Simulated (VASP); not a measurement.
# BiPbBrO2 (I4mm) in VASP: a series of runs

Runs on BiPbBrO2. Level: PBEsol. Tasks: single point.

All numbers are computed with VASP 6.6.1; they aren't measurements. Logs are shortened: lines on timing, memory, paths and dates and some standing lists are left out, and cuts for length are marked.

## 1. Starting point

Symmetry: I4mm, No. 107, tetragonal system. Conventional cell: a = 4.010 Å, b = 4.010 Å, c = 13.193 Å, α = 90.00°, β = 90.00°, γ = 90.00°. Around Bi (site symmetry 4mm) lie 4 O at 2.29 Å. Pb (site symmetry 4mm) is surrounded by 4 O at 2.43 Å. Around Br (site symmetry 4mm) lie 4 Bi at 3.49 Å and 4 Pb at 3.52 Å and 8 O at 3.72 to 4.00 Å. O (site symmetry 2mm) is surrounded by 2 Bi at 2.29 Å and 2 Pb at 2.43 Å.

The cell comes from a database or a generator and needn't be the stable form of this composition.

## 2. Single point, PBEsol

Input file INCAR:

```
  PREC = Accurate
  ENCUT = 520
  EDIFF = 1E-6
  ISMEAR = 0
  SIGMA = 0.05
  LREAL = False
  LASPH = True
  NELM = 100
  ALGO = Fast
  ISIF = 2
  LWAVE = False
  LCHARG = False
  GGA = PS
  NBANDS = 32
```

Input file KPOINTS:

```
regular mesh
0
Gamma
  10 10 10
```

Input file POSCAR:

```
BiPbBrO2
1.0
   -2.0049510000      2.0049510000      6.5965800000
    2.0049510000     -2.0049510000      6.5965800000
    2.0049510000      2.0049510000     -6.5965800000
Bi Pb Br O
1 1 1 2
Direct
    0.3404330000      0.3404330000      0.0000000000
    0.6521740000      0.6521740000      0.0000000000
    0.9940500000      0.9940500000      0.0000000000
    0.7566710000      0.2566710000      0.5000000000
    0.2566710000      0.7566710000      0.5000000000
```

Potentials or basis: VASP PAW PBE potentials, release 64 (Bi_d, Pb_d, Br, O).

Run with:

```console
cat potpaw_PBE.64/Bi_d/POTCAR potpaw_PBE.64/Pb_d/POTCAR potpaw_PBE.64/Br/POTCAR potpaw_PBE.64/O/POTCAR > POTCAR
mpirun -np 1 vasp_std > vasp.out
```

OUTCAR:

```text
PREC = Accurate
   ENCUT = 520
   EDIFF = 1E-6
   ISMEAR = 0
   LREAL = False
   LASPH = True
   NELM = 100
   ISIF = 2
   GGA = PS

 ion  position               nearest neighbor table
   1  0.340  0.340  0.000-   4 2.29   5 2.29   5 2.29   4 2.29   2 3.77   2 3.77   2 3.77   2 3.77

   2  0.652  0.652  0.000-   5 2.43   4 2.43   4 2.43   5 2.43   1 3.77   1 3.77   1 3.77   1 3.77

   3  0.994  0.994  0.000-
   4  0.757  0.257  0.500-   1 2.29   1 2.29   2 2.43   2 2.43
   5  0.257  0.757  0.500-   1 2.29   1 2.29   2 2.43   2 2.43

  LATTYP: Found a body centered tetragonal cell.
 ALAT       =     4.0099020000
 C/A-ratio  =     3.2901452454

  Lattice vectors:

 A1 = (  -2.0049510000,   2.0049510000,   6.5965800000)
 A2 = (   2.0049510000,  -2.0049510000,   6.5965800000)
 A3 = (   2.0049510000,   2.0049510000,  -6.5965800000)

Analysis of symmetry for initial positions (statically):
=====================================================================
 Subroutine PRICEL returns:
 Original cell was already a primitive cell.

 Routine SETGRP: Setting up the symmetry group for a
 body centered tetragonal supercell.

 Subroutine GETGRP returns: Found  8 space group operations
 (whereof  8 operations were pure point group operations)
 out of a pool of 16 trial point group operations.

The static configuration has the point symmetry C_4v.

Analysis of symmetry for dynamics (positions and initial velocities):
=====================================================================
 Subroutine PRICEL returns:
 Original cell was already a primitive cell.

 Routine SETGRP: Setting up the symmetry group for a
 body centered tetragonal supercell.

 Subroutine GETGRP returns: Found  8 space group operations
 (whereof  8 operations were pure point group operations)
 out of a pool of 16 trial point group operations.

The dynamic configuration has the point symmetry C_4v.

 Subroutine INISYM returns: Found  8 space group operations
 (whereof  8 operations are pure point group operations),
 and found     1 'primitive' translations

----------------------------------------------------------------------------------------

                                     Primitive cell

  volume of cell :     106.0685

  direct lattice vectors                    reciprocal lattice vectors
    -2.004951000  2.004951000  6.596580000     0.000000000  0.249382653  0.075796852
     2.004951000 -2.004951000  6.596580000     0.249382653  0.000000000  0.075796852
     2.004951000  2.004951000 -6.596580000     0.249382653  0.249382653  0.000000000

  length of vectors
     7.180147960  7.180147960  7.180147960     0.260647023  0.260647023  0.352680330

  position of ions in fractional coordinates (direct lattice)
     0.340433000  0.340433000  0.000000000
     0.652174000  0.652174000  0.000000000
     0.994050000  0.994050000  0.000000000
     0.756671000  0.256671000  0.500000000
     0.256671000  0.756671000  0.500000000

  ion indices of the primitive-cell ions
   primitive index   ion index
                 1           1
                 2           2
                 3           3
                 4           4
                 5           5

----------------------------------------------------------------------------------------

 KPOINTS: regular mesh

Automatic generation of k-mesh.
 Grid dimensions read from file:
 generate k-points for:   10   10   10

 Generating k-lattice:

  Cartesian coordinates                     Fractional coordinates (reciprocal lattice)
     0.000000000  0.024938265  0.007579685     0.100000000  0.000000000  0.000000000
     0.024938265  0.000000000  0.007579685     0.000000000  0.100000000  0.000000000
     0.024938265  0.024938265  0.000000000     0.000000000  0.000000000  0.100000000

  Length of vectors
     0.026064702  0.026064702  0.035268033

  Shift w.r.t. Gamma in fractional coordinates (k-lattice)
     0.000000000  0.000000000  0.000000000

 Subroutine IBZKPT returns following result:
 ===========================================

 Found    102 irreducible k-points:

 Following reciprocal coordinates:
            Coordinates               Weight
  0.000000  0.000000  0.000000      1.000000
  0.100000 -0.000000  0.000000      8.000000
  0.200000 -0.000000  0.000000      8.000000
  0.300000 -0.000000  0.000000      8.000000
  0.400000 -0.000000  0.000000      8.000000
  0.500000 -0.000000  0.000000      4.000000
[... 16 lines left out ...]
  0.300000  0.300000  0.000000      8.000000
  0.400000  0.300000  0.000000     16.000000
 [... further k-points ...]
   k-points           NKPTS =    102   k-points in BZ     NKDIM =    102   number of bands    NBANDS=     32
   number of dos      NEDOS =    301   number of ions     NIONS =      5
   total plane-waves  NPLWV = 157464
   dimension x,y,z NGX =    54 NGY =   54 NGZ =   54
   dimension x,y,z NGXF=   108 NGYF=  108 NGZF=  108
   ions per type =               1   1   1   2
   NGX,Y,Z   is equivalent  to a cutoff of  12.50, 12.50, 12.50 a.u.
   NGXF,Y,Z  is equivalent  to a cutoff of  25.01, 25.01, 25.01 a.u.
 SYSTEM =  unknown system
   PREC   = accura    normal or accurate (medium, high low for compatibility)
   ISTART =      0    job   : 0-new  1-cont  2-samecut
   ICHARG =      2    charge: 1-file 2-atom 10-const
   ISPIN  =      1    spin polarized calculation?
   LNONCOLLINEAR =      F non collinear calculations
   LSORBIT =      F    spin-orbit coupling
   LASPH  =      T    aspherical Exc in radial PAW
   ENCUT  =  520.0 eV  38.22 Ry    6.18 a.u.  13.35 13.35 13.35*2*pi/ulx,y,z
   NELM   =    100;   NELMIN=  2; NELMDL= -5     # of ELM steps
   EDIFF  = 0.1E-05   stopping-criterion for ELM
   LREAL  =      F    real-space projection
[... 7 lines left out ...]
   TEBEG  =    0.0;   TEEND  =   0.0 temperature during run
   PSTRESS=    0.0 pullay stress
   NELECT =      48.0000    total number of electrons
   NUPDOWN=      -1.0000    fix difference up-down
   EMIN   =  10.00;   EMAX   =-10.00  energy-range for DOS
   EFERMI =   0.00;   METHOD = LEGACY
   ISMEAR =     0;   SIGMA  =   0.05  broadening in eV -4-tet -1-fermi 0-gaus
   EFERMI_NEDOS =   21; number of points for ismear=-14 and -15
   IALGO  =     68    algorithm
   IMIX   =      4    mixing-type and parameters
     AMIX     =   0.40;   BMIX     =  1.00
     AMIX_MAG =   1.60;   BMIX_MAG =  1.00
  volume/ion in A,a.u.               =      21.21       143.16
  Fermi-wavevector in a.u.,A,eV,Ry     =   1.256878  2.375155 21.493699  1.579742
  Thomas-Fermi vector in A             =   2.390564
   LORBIT       =      0    0 simple, 1 ext, 2 COOP (PROOUT), +10 PAW based schemes
   GGA     = PS    functional components
   LHFCALC =     F    Hartree Fock is set to
   AEXX    =    0.0000 exact exchange contribution
   IVDW    =     0    specifies the selected vdW correction
   LEPSILON=     F    determine dielectric tensor
   LRPA    =     F    only Hartree local field effects (RPA)
 non-spin polarized calculation
 RMM-DIIS sequential band-by-band and
 Gauss-broadening in eV      SIGMA  =   0.05
  energy-cutoff  :      520.00
  volume of cell :      106.07
 maximum number of plane-waves:      2896
 NGX is ok and might be reduce to    54
   NGX = 27   NGY = 27   NGZ = 27

 number of electron      48.0000006 magnetization

 Free energy of the ion-electron system (eV)
  ---------------------------------------------------
  ext. energy  EPLUGINS =         0.00000000
  ---------------------------------------------------
  free energy    TOTEN  =       -26.63422508 eV

  energy without entropy =      -26.63422508  energy(sigma->0) =      -26.63422508

 E-fermi :   4.1818     XC(G=0): -10.0113

 val. band max:        3.9054806115   @ k =  -0.3000   0.3000   0.3000
 cond. band min:       5.6114169497   @ k =   0.0000   0.0000   0.0000
 fundamental gap:      1.7059363382
 Fermi energy:         4.1817765648

 k-point     1 :       0.0000    0.0000    0.0000
  band No.  band energies     occupation
      1     -18.2599      2.00000
      2     -18.1673      2.00000
      3     -18.1464      2.00000
      4     -18.1464      2.00000
      5     -18.0679      2.00000
      6     -13.9993      2.00000
[... 24 lines left out ...]
     31      11.0867      0.00000
     32      12.4080      0.00000

 k-point     2 :       0.1000   -0.0000    0.0000
  band No.  band energies     occupation
      1     -18.2556      2.00000
      2     -18.1684      2.00000
      3     -18.1479      2.00000
      4     -18.1463      2.00000
      5     -18.0691      2.00000
      6     -13.9531      2.00000
[... 24 lines left out ...]
     31      11.3167      0.00000
     32      12.7775      0.00000

 k-point     3 :       0.2000   -0.0000    0.0000
  band No.  band energies     occupation
      1     -18.2454      2.00000
      2     -18.1757      2.00000
      3     -18.1462      2.00000
      4     -18.1459      2.00000
      5     -18.0720      2.00000
      6     -13.8206      2.00000
[... 24 lines left out ...]
     31      11.7989      0.00000
     32      13.2679      0.00000

 k-point     4 :       0.3000   -0.0000    0.0000
  band No.  band energies     occupation
      1     -18.2355      2.00000
      2     -18.1879      2.00000
      3     -18.1453      2.00000
      4     -18.1381      2.00000
      5     -18.0756      2.00000
      6     -13.6214      2.00000
[... 654 lines left out ...]
     31      12.8961      0.00000
     32      13.1594      0.00000

 k-point    23 :       0.3000    0.3000    0.0000
  band No.  band energies     occupation
      1     -18.2249      2.00000
      2     -18.2045      2.00000
      3     -18.1418      2.00000
      4     -18.1154      2.00000
      5     -18.0843      2.00000
      6     -13.3341      2.00000
[... 24 lines left out ...]
     31      12.4472      0.00000
     32      13.6842      0.00000

 k-point    24 :       0.4000    0.3000    0.0000
  band No.  band energies     occupation
      1     -18.2257      2.00000
      2     -18.2113      2.00000
      3     -18.1396      2.00000
      4     -18.1021      2.00000
      5     -18.0876      2.00000
      6     -13.1696      2.00000
[... 24 lines left out ...]
     31      12.2421      0.00000
     32      13.6594      0.00000

 [... further k-points ...]

------------------------ aborting loop because EDIFF is reached ----------------------------------------

  FORCE on cell =-STRESS in cart. coord.  units (eV):
  Direction    XX          YY          ZZ          XY          YZ          ZX
  --------------------------------------------------------------------------------------
  -------------------------------------------------------------------------------------
  Total       -2.4180937     -2.4180937     -2.2017205      0.0000000     -0.0000000      0.0000000
  in kB      -36.5255999    -36.5255999    -33.2572569      0.0000000     -0.0000000      0.0000000
  external PRESSURE =     -35.4361522 kB  Pullay stress =       0.0000000 kB

 VOLUME and BASIS-vectors are now :
 -----------------------------------------------------------------------------
  energy-cutoff  :      520.00
  volume of cell :      106.07
      direct lattice vectors                 reciprocal lattice vectors
    -2.004951000  2.004951000  6.596580000     0.000000000  0.249382653  0.075796852
     2.004951000 -2.004951000  6.596580000     0.249382653  0.000000000  0.075796852
     2.004951000  2.004951000 -6.596580000     0.249382653  0.249382653  0.000000000

 POSITION                                       TOTAL-FORCE (eV/Angst)
 -----------------------------------------------------------------------------------
      0.00000      0.00000      4.49139        -0.000000     -0.000000     -0.376820
      0.00000      0.00000      8.60424         0.000000      0.000000      0.425364
      0.00000      0.00000     13.11466        -0.000000     -0.000000     -0.082643
      0.00000      2.00495      3.38630        -0.000000     -0.000000      0.017050
      2.00495      0.00000      3.38630        -0.000000     -0.000000      0.017050
 -----------------------------------------------------------------------------------
    total drift:                               -0.000000     -0.000000      0.000634

  FREE ENERGIE OF THE ION-ELECTRON SYSTEM (eV)
  ---------------------------------------------------
  free  energy   TOTEN  =       -26.6342250813 eV

  energy  without entropy=      -26.6342250813  energy(sigma->0) =      -26.63422508
```

Wall time 8.7 min (1 thread of Intel Xeon 6975P-C (Granite Rapids), shared host); peak memory 0.65 GiB.

What came out:

```
Free energy            : -26.6342 eV
Pressure               : -3.5 GPa
Largest force          : 0.425 eV/Å
Band gap on the k mesh : 1.71 eV, indirect (least direct gap 1.98 eV)
```

Forces on the atoms (eV/Å):
```
Bi   0.000  0.000 -0.377
Pb   0.000  0.000  0.425
Br   0.000  0.000 -0.083
O    0.000  0.000  0.017
O    0.000  0.000  0.017
```

Stress tensor (GPa, compression positive):
```
-3.65  0.00  0.00
 0.00 -3.65  0.00
 0.00  0.00 -3.33
```

Caveat: the PAW data sets were made with another functional, which shifts forces and pressure a little; spin-orbit coupling is left out, which as a rule narrows the gap of such compounds by several tenths of an eV. Expect the measured gap to be larger: semilocal functionals such as PBEsol lack the derivative discontinuity.

(Continued in part 2 of 2.)
